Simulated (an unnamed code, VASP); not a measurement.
## Si27C26O (Moissanite 3C): VASP beside the unnamed code

One calculation is typed for both programs; each brings its own data sets and cutoff. How far apart do they land? The structure shown is the end of the VASP relaxation below.

Program: the unnamed code. Level of theory: plane waves, with VASP 6.6.1 beside it; single point at PBEsol. Results are calculated unless marked as measured.

## 1. The structure

The cell holds 54 atoms: 27 Si, 1 O and 26 C. Its edges and angles: a = 9.245 Å, b = 9.245 Å, c = 9.245 Å, α = 60.0°, β = 60.0°, γ = 60.0°. It derives from SiC (Moissanite 3C). Nearest the centre at fractional (0.250, 0.250, 0.250): O28 at 0.00 Å, Si13 at 2.00 Å, Si11 at 2.01 Å, Si5 at 2.01 Å, Si14 at 2.01 Å, C33 at 3.07 Å, C39 at 3.07 Å, C30 at 3.07 Å. The cell carries charge +2.

## 2. VASP: relaxation, PBEsol

This run makes the geometry at which the two programs are then compared.

Lines of VASP's logs that name or quote its potential files are left out.

The input, INCAR:

```
SYSTEM = Si27C26O
PREC = Normal
ENCUT = 400
EDIFF = 1E-05
NELM = 120
ISMEAR = 0
SIGMA = 0.05
LREAL = Auto
ALGO = Fast
GGA = PS
NELECT = 216
NBANDS = 152
LORBIT = 11
LWAVE = True
LCHARG = .FALSE.
KPAR = 4
NCORE = 2
IBRION = 2
NSW = 50
ISIF = 2
EDIFFG = -0.03
POTIM = 0.4
MAXMIX = 40
ISYM = 0
```

The input, POSCAR:

```
Si27C26O
1.0
    0.0000000000      6.5370000000      6.5370000000
    6.5370000000      0.0000000000      6.5370000000
    6.5370000000      6.5370000000      0.0000000000
Si O C
27 1 26
Direct
    0.0000000000      0.0000000000      0.0000000000
    0.0000000000      0.0000000000      0.3333333300
    0.0000000000      0.0000000000      0.6666666700
    0.0000000000      0.3333333300      0.0000000000
    0.9999808100      0.3354404500      0.3297171600
    0.0000000000      0.3333333300      0.6666666700
    0.0000000000      0.6666666700      0.0000000000
    0.0000000000      0.6666666700      0.3333333300
    0.0000000000      0.6666666700      0.6666666700
    0.3333333300      0.0000000000      0.0000000000
    0.3341722500      0.0041098800      0.3330851300
    0.3333333300      0.0000000000      0.6666666700
    0.3331233900      0.3283587200      0.0041955400
    0.3389923900      0.3359414600      0.3287891800
    0.3333333300      0.3333333300      0.6666666700
    0.3333333300      0.6666666700      0.0000000000
    0.3333333300      0.6666666700      0.3333333300
    0.3333333300      0.6666666700      0.6666666700
    0.6666666700      0.0000000000      0.0000000000
    0.6666666700      0.0000000000      0.3333333300
    0.6666666700      0.0000000000      0.6666666700
    0.6666666700      0.3333333300      0.0000000000
    0.6666666700      0.3333333300      0.3333333300
    0.6666666700      0.3333333300      0.6666666700
    0.6666666700      0.6666666700      0.0000000000
    0.6666666700      0.6666666700      0.3333333300
    0.6666666700      0.6666666700      0.6666666700
    0.2533885900      0.2461312500      0.2507034500
    0.2493560700      0.2464878700      0.5833617200
    0.2502365700      0.2459264200      0.9216124200
    0.2455421000      0.5884952800      0.2513940200
    0.2500000000      0.5833333300      0.5833333300
    0.2478290700      0.5823932600      0.9156118600
    0.2476780900      0.9177817400      0.2451164100
    0.2526488000      0.9169875900      0.5848534300
    0.2500000000      0.9166666700      0.9166666700
    0.5788579400      0.2589199900      0.2496694300
    0.5833333300      0.2500000000      0.5833333300
    0.5786862400      0.2502061500      0.9205875200
    0.5833333300      0.5833333300      0.2500000000
    0.5833333300      0.5833333300      0.5833333300
    0.5833333300      0.5833333300      0.9166666700
    0.5802768600      0.9135307700      0.2506146900
    0.5833333300      0.9166666700      0.5833333300
    0.5833333300      0.9166666700      0.9166666700
    0.9223365200      0.2441065400      0.2538537300
    0.9115060900      0.2514401100      0.5841976200
    0.9166666700      0.2500000000      0.9166666700
    0.9197055600      0.5761664900      0.2499992200
    0.9166666700      0.5833333300      0.5833333300
    0.9166666700      0.5833333300      0.9166666700
    0.9166666700      0.9166666700      0.2500000000
    0.9166666700      0.9166666700      0.5833333300
    0.9166666700      0.9166666700      0.9166666700
```

The input, KPOINTS:

```
Automatic mesh
0
Gamma
2 2 2
0 0 0
```

PAW data sets: Si, O and C (PBE family, release 64).

Launch:

```console
> mpirun -np 8 vasp_std
```

Numbers of over 12 decimals in the logs are rounded to 6 here.

The log of the run:

```text
[banner, memory and clock lines left out]
running    8 mpi-ranks, on    1 nodes
[...]
|                                                                             |
|               ----> ADVICE to this user running VASP <----                  |
|                                                                             |
|     You enforced a specific xc type in the INCAR file but a different       |
|     [... a line on the potential file left out ...]
|     I HOPE YOU KNOW WHAT YOU ARE DOING!                                     |
|                                                                             |

 LDA part: xc-table for (Slater+PW92), standard interpolation
 POSCAR, INCAR and KPOINTS ok, starting setup
[...]
entering main loop
       N       E                     dE             d eps       ncg     rms          rms(c)
DAV:   1     0.492738330240E+03    0.49274E+03   -0.83591E+04  2432   0.104E+03
DAV:   2    -0.430711621584E+03   -0.92345E+03   -0.87495E+03  2984   0.212E+02
[...]
RMM:  13    -0.443938742676E+03    0.46649E-04   -0.10218E-03  2440   0.699E-02    0.450E-02
RMM:  14    -0.443938766598E+03   -0.23923E-04   -0.33308E-04  2437   0.347E-02    0.282E-02
RMM:  15    -0.443938769281E+03   -0.26822E-05   -0.71995E-05  2085   0.163E-02
   1 F= -.44393877E+03 E0= -.44393877E+03  d E =-.443939E+03
[... from here on, the cycles between the ionic steps are left out ...]
   2 F= -.44505637E+03 E0= -.44505637E+03  d E =-.111760E+01
   3 F= -.44528776E+03 E0= -.44528776E+03  d E =-.134899E+01
   4 F= -.44540246E+03 E0= -.44540246E+03  d E =-.114697E+00
   5 F= -.44540251E+03 E0= -.44540251E+03  d E =-.114750E+00
   6 F= -.44541733E+03 E0= -.44541733E+03  d E =-.148161E-01
   7 F= -.44541738E+03 E0= -.44541738E+03  d E =-.148711E-01
   8 F= -.44542087E+03 E0= -.44542087E+03  d E =-.348600E-02
   9 F= -.44542120E+03 E0= -.44542120E+03  d E =-.381609E-02
  10 F= -.44542279E+03 E0= -.44542279E+03  d E =-.159648E-02
  11 F= -.44542286E+03 E0= -.44542286E+03  d E =-.166075E-02
  12 F= -.44542342E+03 E0= -.44542342E+03  d E =-.559614E-03
 trial-energy change:   -0.000560  1 .order   -0.000542   -0.001028   -0.000056
 step:   1.1514(harm=  1.1514)  dis= 0.00174  next Energy=  -445.423403 (dE=-0.544E-03)
 reached required accuracy - stopping structural energy minimisation
 writing wavefunctions
```

Hardware: 8 MPI ranks of Intel Xeon 6975P-C (Granite Rapids), shared host.

OUTCAR, selected parts (step 2):

```text
  Total      -28.4796974    -28.4926058    -28.4933377      0.0305348      0.0675492      0.0473409
  in kB      -81.6733750    -81.7103934    -81.7124923      0.0875668      0.1937160      0.1357631
  external PRESSURE =     -81.6987536 kB  Pullay stress =       0.0000000 kB

 POSITION                                       TOTAL-FORCE (eV/Angst)
 -----------------------------------------------------------------------------------
     13.07307     13.07283     13.07230         0.005875      0.003002     -0.000077
      8.71805      8.71932     13.05528         0.002056     -0.005580      0.000771
     10.89139     10.89292     13.05368         0.003573     -0.002175      0.006218
      8.71778     13.05812      8.71592         0.000938     -0.006586      0.004389
      4.42665      8.64839      8.64518        -0.002482      0.003054     -0.001549
      6.55474     10.89184      8.71753        -0.004085      0.005045     -0.003279
     10.89133     13.05809     10.88852         0.004875     -0.007302      0.012511
      6.55388      8.71805     10.89180         0.001028      0.005652     -0.008415
      8.71841     10.89179     10.88930         0.007764      0.001399     -0.005630
     13.05565      8.71879      8.71649         0.008404     -0.006186      0.004766
      8.64751      4.42601      8.64638        -0.002161      0.003168     -0.003247
     10.89273      6.55210      8.71785        -0.004808      0.009031     -0.001474
      8.64836      8.64966      4.42303        -0.005963     -0.012522      0.005458
      4.42830      4.42746      4.42722         0.000700     -0.002979     -0.008859
[...]
-----------------------------------------------------------------------------------
    total drift:                               -0.009460     -0.009870      0.019191

  FREE ENERGIE OF THE ION-ELECTRON SYSTEM (eV)
  ---------------------------------------------------
  free  energy   TOTEN  =      -445.4234186167 eV

  energy  without entropy=     -445.4234186167  energy(sigma->0) =     -445.42341862

 reached required accuracy - stopping structural energy minimisation

[... 1 further part left out ...]
```

The cell is charged against a uniform background. The gap is read on the k-mesh alone, so it is an upper bound where the band edges lie off the mesh. The PAW data sets were made with PBE, which is usual practice but a small mismatch for other functionals.

(Part 1 of 2 ends here.)

[Lines on the potential files, build, host, timing and source positions are cut from VASP's logs without a mark.]

[Logs are printed without paths, hosts, clocks, repeated set-up lines and the standing remarks that a program may print on its own settings, such as how far it seeks lower states.]

[Hosts, paths, dates, database ids (printed as entryN), source tags and the programs' standing remarks are cut or masked in the printed files.]
